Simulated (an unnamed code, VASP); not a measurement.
# BeSe: VASP beside the unnamed code, part 2 of 2

Wanted: the spread between two codes on one cell, functional and k mesh. The cell is taken from a series of VASP runs on this material, whose earlier steps may have relaxed, scaled or displaced it; both programs get it as it stands.

VASP 6.6.1 and the unnamed code.

So far. Step 3 (unnamed code: single point, LDA): The run ends at a pressure of 0.58 GPa. Step 6 (VASP: single point, LDA, spin-orbit coupling): The run ends at a pressure of 0.87 GPa.

## Step 7: unnamed code: single point, LDA, spin-orbit coupling

Level of this step: the unnamed code beside VASP: Kohn-Sham DFT, plane waves, LDA, spin-orbit coupling (unnamed code).

The same cell, functional (in two slightly different forms), mesh and smearing now go to the unnamed code, which takes its cutoff from its data sets.

The cell is taken from a series of VASP runs on this material, whose earlier steps may have relaxed, scaled or displaced it; both programs get it as it stands.

Contents of input.yaml:

```yaml
crystal:
  lattice:
    - [0.0, 2.535, 2.535]
    - [2.535, 0.0, 2.535]
    - [2.535, 2.535, 0.0]
  atoms:
    - { symbol: Be, position: [0.0, 0.0, 0.0] }
    - { symbol: Se, position: [0.25, 0.25, 0.25] }
hamiltonian:
  xc: lda
  pseudopotentials: { kind: paw_fr }
magnetization:
  noncollinear: true
  spin_orbit: true
kpoints:
  mp_grid: { grid: [10, 10, 10] }
scf:
  occupations: { method: gaussian, width: 0.02 }
  n_extra_bands: 8
output:
  forces: true
  stress: true
  eigenvalues: true
```

Launch:

```
$ dft run input.yaml --threads 2 --pin off --max-ram 4608MiB --backend cpu --events-out ev --progress --plain --runs-dir out
```

Numbers of over 12 decimals in the logs are rounded to 6 here.

The program printed:

```text
[...]
non-collinear run that drives no moment, with spin-orbit: no starting moment large enough to seed its density (crystal.atoms[].spin), no starting occupations that ask for one, no magnetisation constraint and no magnetic field, so the semilocal B_xc is pinned to zero
Crystal: 2 atoms, lattice volume = 32.581 Å³
Basis set: ecut = 420 eV, 609 PW (Γ)
[...]
k-point 1: bands = [... 14 lower, 7.0541, 7.0541, 7.3009, 7.3011, 11.8955, 11.8955, 12.4939, 12.4939, ... 4 higher]
  k-point 2: bands = [... 14 lower, 6.6852, 6.6852, 6.9532, 6.9535, 11.8596, 11.8596, 12.9852, 12.9852, ... 4 higher]
  k-point 46: bands = [... 14 lower, 3.3760, 3.4917, 3.8441, 3.8560, 12.5285, 12.5297, 13.8470, 13.8775, ... 4 higher]
[key lines of the parts left out:]
SCF converged after 7 iterations
Magnetization: |M| = 0.0000 μB,  M = (+0.0000, +0.0000, +0.0000) μB
Free energy (F): -5473.286486 eV
Fermi energy:    8.577374 eV
P = ⅓ Tr σ = 0.5821 GPa (5.821 kbar)
```

Wall time 7.8 s (2 threads of Arm Neoverse N1, shared host); peak memory 0.4 GiB; 14 s of CPU time.

The run ends at a pressure of 0.58 GPa.

## Step 8: Differences

What differs besides the data sets and the points named for the pairs above, as far as they apply: spin-orbit coupling enters by fully relativistic files in the unnamed code and inside the spheres in VASP; the data sets hold 18 valence electrons in the unnamed code (fully relativistic PAW (standard-fr) files) and 8 in VASP. Total energies have different zeros and are not compared.

The two programs side by side:

```tsv
quantity	unnamed code	VASP	difference
pressure (GPa)	0.58	0.87	-0.29
gap on the k mesh (eV)	2.238	2.227	+0.010
```

A gap on the mesh is an upper bound, since the band edges may lie between its points.

## Step 9: unnamed code: band structure, LDA

The same path points are solved in both programs, so levels can be compared one by one. The cell compared in this pair holds 32.42 Å³, against 32.58 Å³ for the pair before.

The cell is taken from a series of VASP runs on this material, whose earlier steps may have relaxed, scaled or displaced it; both programs get it as it stands.

Contents of input.yaml:

```yaml
crystal:
  lattice:
    - [0.0, 2.535, 2.535]
    - [2.522325, 0.0, 2.535]
    - [2.522325, 2.535, 0.0]
  atoms:
    - { symbol: Be, position: [0.0, 0.0, 0.0] }
    - { symbol: Se, position: [0.25, 0.25, 0.25] }
hamiltonian:
  xc: lda
  pseudopotentials: { kind: paw }
kpoints:
  mp_grid: { grid: [10, 10, 10] }
  band_path:
    path:
      - [0.0, 0.0, 0.0]
      - [0.2, 0.0, 0.2]
      - [0.4, 0.0, 0.4]
      - [0.53367, 0.03367, 0.5]
      - [0.63468, 0.13468, 0.5]
      - [0.73568, 0.23568, 0.5]
      - [0.75252, 0.28552, 0.467]
      - [0.75252, 0.33501, 0.41751]
      - [0.75252, 0.37626, 0.37626]
      - [0.45151, 0.22576, 0.22576]
      - [0.1505, 0.07525, 0.07525]
      - [0.0, -0.06667, -0.06667]
      - [0.0, -0.26667, -0.26667]
      - [0.0, -0.46667, -0.46667]
      - [0.0, -0.5, -0.5]
      - [0.06599, -0.467, -0.467]
      - [0.16499, -0.41751, -0.41751]
      - [0.24748, -0.37626, -0.37626]
      - [0.34849, -0.22576, -0.22576]
      - [0.4495, -0.07525, -0.07525]
      - [0.5, -0.03333, 0.03333]
      - [0.5, -0.13333, 0.13333]
      - [0.5, -0.23333, 0.23333]
      - [0.43266, -0.31667, 0.11599]
      - [0.33165, -0.41667, -0.08501]
      - [0.24748, -0.5, -0.25252]
      - [0.14849, -0.5, -0.35151]
      - [0.0495, -0.5, -0.4505]
      - [0.5, -0.03333, 0.46667]
      - [0.5, -0.13333, 0.36667]
      - [0.5, -0.25, 0.25]
    npoints: 1
scf:
  occupations: { method: gaussian, width: 0.02 }
  n_extra_bands: 7
output:
  forces: true
  stress: true
  eigenvalues: true
```

The program printed:

```text
[...]
Crystal: 2 atoms, lattice volume = 32.418 Å³
Basis set: ecut = 420 eV, 609 PW (Γ)
Bands: 16, of which v1, the nominal top of the filled ones, is band 9 counted from 1 (8 counted from 0)
Symmetry: 8 space group operations
[...]
k-points: 102 of 1000 (time reversal used)
[...]
k-point 0: bands = [... 5 lower, -6.7826, 7.3679, 7.3679, 7.3960, 11.9010, 12.3198, 12.3298, 12.3298, ... 3 higher]
  k-point 1: bands = [... 5 lower, -6.6772, 6.4083, 7.2123, 7.2349, 11.9812, 12.5746, 12.5805, 13.2420, ... 3 higher]
  k-point 2: bands = [... 5 lower, -6.3776, 4.6524, 6.8669, 6.8976, 11.9425, 13.0766, 13.0801, 15.0572, ... 3 higher]
  k-point 101: bands = [... 5 lower, -4.8007, 2.6409, 3.4927, 3.8734, 12.6390, 13.9728, 15.5530, 16.5164, ... 3 higher]
[key lines of the parts left out:]
SCF converged after 6 iterations
Free energy (F): -5473.135111 eV
Fermi energy:    8.562469 eV
P = ⅓ Tr σ = 1.0132 GPa (10.132 kbar)
```

The job ended after 5.7 s (2 threads; peak memory 0.33 GiB).

## Step 10: VASP: band structure, LDA

The same cell, functional (in two slightly different forms), mesh and smearing now go to VASP, with its own data sets and cutoff.

Contents of INCAR:

```
SYSTEM = BeSe
PREC = Accurate
ENCUT = 400
EDIFF = 1E-06
NELM = 100
ISMEAR = 0
SIGMA = 0.02
LREAL = .FALSE.
ALGO = Normal
GGA = CA
NBANDS = 16
LORBIT = 11
LWAVE = .FALSE.
LCHARG = .FALSE.
KPAR = 4
ISIF = 2
```

Contents of POSCAR:

```
BeSe
1.0
    0.0000000000      2.5350000000      2.5350000000
    2.5223250000      0.0000000000      2.5350000000
    2.5223250000      2.5350000000      0.0000000000
Be Se
1 1
Direct
    0.0000000000      0.0000000000      0.0000000000
    0.2500000000      0.2500000000      0.2500000000
```

Contents of KPOINTS:

```
Automatic mesh
0
Gamma
10 10 10
0 0 0
```

Contents of KPOINTS_OPT:

```
Line mode
16
Line-mode
Reciprocal
  0.00000000   0.00000000   0.00000000 GAMMA
  0.50000000   0.00000000   0.50000000 X

  0.50000000   0.00000000   0.50000000 X
  0.75251888   0.25251888   0.50000000 Y

  0.75251888   0.25251888   0.50000000 Y
  0.75251888   0.37625944   0.37625944 S

  0.75251888   0.37625944   0.37625944 S
  0.00000000   0.00000000   0.00000000 GAMMA

  0.00000000   0.00000000   0.00000000 GAMMA
  0.00000000  -0.50000000  -0.50000000 Z

  0.00000000  -0.50000000  -0.50000000 Z
  0.24748112  -0.37625944  -0.37625944 S1

  0.24748112  -0.37625944  -0.37625944 S1
  0.50000000   0.00000000   0.00000000 N

  0.50000000   0.00000000   0.00000000 N
  0.50000000  -0.25000000   0.25000000 P

  0.50000000  -0.25000000   0.25000000 P
  0.24748112  -0.50000000  -0.25251888 Y1

  0.24748112  -0.50000000  -0.25251888 Y1
  0.00000000  -0.50000000  -0.50000000 Z

  0.50000000   0.00000000   0.50000000 X
  0.50000000  -0.25000000   0.25000000 P
```

PAW data sets: Be and Se (LDA family, release 64).

Launch:

```
$ mpirun -np 4 vasp_std
```

The program printed:

```text
[... set-up lines as in an earlier step ...]
 entering main loop
       N       E                     dE             d eps       ncg     rms          rms(c)
DAV:   1     0.156366001981E+02    0.15637E+02   -0.30377E+03  3280   0.346E+02
DAV:   2    -0.937934482969E+01   -0.25016E+02   -0.23948E+02  4392   0.793E+01
DAV:   3    -0.102200055167E+02   -0.84066E+00   -0.83987E+00  4000   0.135E+01
DAV:   4    -0.102222146318E+02   -0.22091E-02   -0.22091E-02  4184   0.801E-01
[...]
DAV:   8    -0.100073136982E+02   -0.22571E-03   -0.35298E-03  3616   0.267E-01    0.253E-02
DAV:   9    -0.100073142370E+02   -0.53885E-06   -0.19137E-05  4592   0.232E-02    0.199E-02
DAV:  10    -0.100073148648E+02   -0.62773E-06   -0.38603E-06  3808   0.759E-03
   1 F= -.10007315E+02 E0= -.10007315E+02  d E =-.210318E-24
 Start KPOINTS_OPT (optional k-point list driver)
k-point batch [1-102\176]
       N       E                     dE             ncg
DAV:   1     0.127094130210E+04   -0.22065E+05     3264
DAV:   2    -0.124497314265E+04   -0.25159E+04     4392
DAV:   3    -0.132903509634E+04   -0.84062E+02     3992
DAV:   4    -0.132924295554E+04   -0.20786E+00     4256
DAV:   5    -0.132924348761E+04   -0.53207E-03     4032
DAV:   6    -0.132924348994E+04   -0.23300E-05     3736
DAV:   7    -0.132924349001E+04   -0.71495E-07     3344
k-point batch [103-176\176]
       N       E                     dE             ncg
DAV:   1     0.856982216984E+04   -0.20762E+05     2376
DAV:   2     0.679712995502E+04   -0.17727E+04     3176
DAV:   3     0.674250631309E+04   -0.54624E+02     3080
DAV:   4     0.674235984324E+04   -0.14647E+00     3048
DAV:   5     0.674235944830E+04   -0.39494E-03     3088
DAV:   6     0.674235944653E+04   -0.17738E-05     2584
DAV:   7     0.674235944646E+04   -0.70640E-07     2576
```

Parts of OUTCAR (step 10):

```text
  Total        0.3114646      0.2290507      0.2290507      0.0000000      0.0000000     -0.0000000
  in kB       15.3933203     11.3202309     11.3202309      0.0000000      0.0000000     -0.0000000
  external PRESSURE =      12.6779273 kB  Pullay stress =       0.0000000 kB

 POSITION                                       TOTAL-FORCE (eV/Angst)
 -----------------------------------------------------------------------------------
      0.00000      0.00000      0.00000         0.000000      0.000000      0.000000
      1.26116      1.26750      1.26750        -0.000000     -0.000000     -0.000000
 -----------------------------------------------------------------------------------
    total drift:                               -0.000000     -0.000000     -0.000000

  FREE ENERGIE OF THE ION-ELECTRON SYSTEM (eV)
  ---------------------------------------------------
  free  energy   TOTEN  =       -10.0073148648 eV

  energy  without entropy=      -10.0073148648  energy(sigma->0) =      -10.00731486

[... 3 further parts left out ...]
[key lines of the parts left out:]
E-fermi :   3.9518
```

The run ends at a pressure of 1.27 GPa.

## Step 11: Comparison

The two programs side by side:

```tsv
quantity	unnamed code	VASP	difference
pressure (GPa)	1.01	1.27	-0.25
gap over the path points (eV)	2.333	2.321	+0.012
```

Levels at points of the path, from each program's valence-band top (eV; 3 filled, then empty):

```tsv
k (reciprocal lattice)	unnamed code	VASP
0.000 0.000 0.000	-0.03 -0.03 0.00 4.50 4.92 4.93	-0.03 -0.03 0.00 4.54 4.91 4.92
0.200 0.000 0.200	-2.32 -1.36 -1.35 3.95 6.27 7.14	-2.32 -1.36 -1.35 3.94 6.27 7.13
0.400 0.000 0.400	-4.90 -2.67 -2.66 2.64 4.38 10.86	-4.91 -2.68 -2.67 2.62 4.35 10.85
0.534 0.034 0.500	-5.33 -2.89 -2.88 2.47 4.22 11.81	-5.34 -2.90 -2.89 2.46 4.20 11.80
0.635 0.135 0.500	-5.07 -3.43 -3.29 3.82 5.35 9.83	-5.08 -3.44 -3.29 3.81 5.33 9.83
0.736 0.236 0.500	-4.61 -4.09 -3.57 5.94 7.15 7.24	-4.62 -4.10 -3.58 5.93 7.12 7.23
0.753 0.286 0.467	-4.66 -4.15 -3.36 5.33 6.96 7.78	-4.67 -4.16 -3.37 5.32 6.94 7.77
0.753 0.335 0.418	-4.82 -4.29 -2.70 3.99 6.78 9.09	-4.83 -4.30 -2.71 3.97 6.75 9.08
0.753 0.376 0.376	-4.86 -4.33 -2.43 3.54 6.72 9.88	-4.87 -4.34 -2.44 3.52 6.71 9.86
0.452 0.226 0.226	-4.44 -2.97 -1.05 5.20 6.70 7.14	-4.45 -2.98 -1.05 5.18 6.68 7.13
```

Among the levels compared at these points, filled levels agree within 12 meV and empty ones within 31 meV.

## Step 12: Results

| Property | Result |
| --- | --- |
| difference in gap on the k mesh (single point, LDA) | 0.011 eV |
| difference in gap on the k mesh (single point, LDA, spin-orbit coupling) | 0.010 eV |
| difference in gap over the path points (band structure, LDA) | 0.012 eV |

What this shows: The difference in gap over the path points is 0.012 eV (band structure, LDA), within the 0.08 eV picked in this series as the mark of a large difference. For single point, LDA, no further run moves any of the tabulated differences by more than a quarter of its size. 2 further runs of this series are not shown here. Such differences can come from data sets, numerical settings and the points named under the comparisons, not from the functional's error against experiment.

[Lines on the potential files, build, host, timing and source positions are cut from VASP's logs without a mark.]

[Logs are printed without paths, hosts, clocks, repeated set-up lines and the standing remarks that a program may print on its own settings, such as how far it seeks lower states.]

[Hosts, paths, dates, database ids (printed as entryN), source tags and the programs' standing remarks are cut or masked in the printed files.]
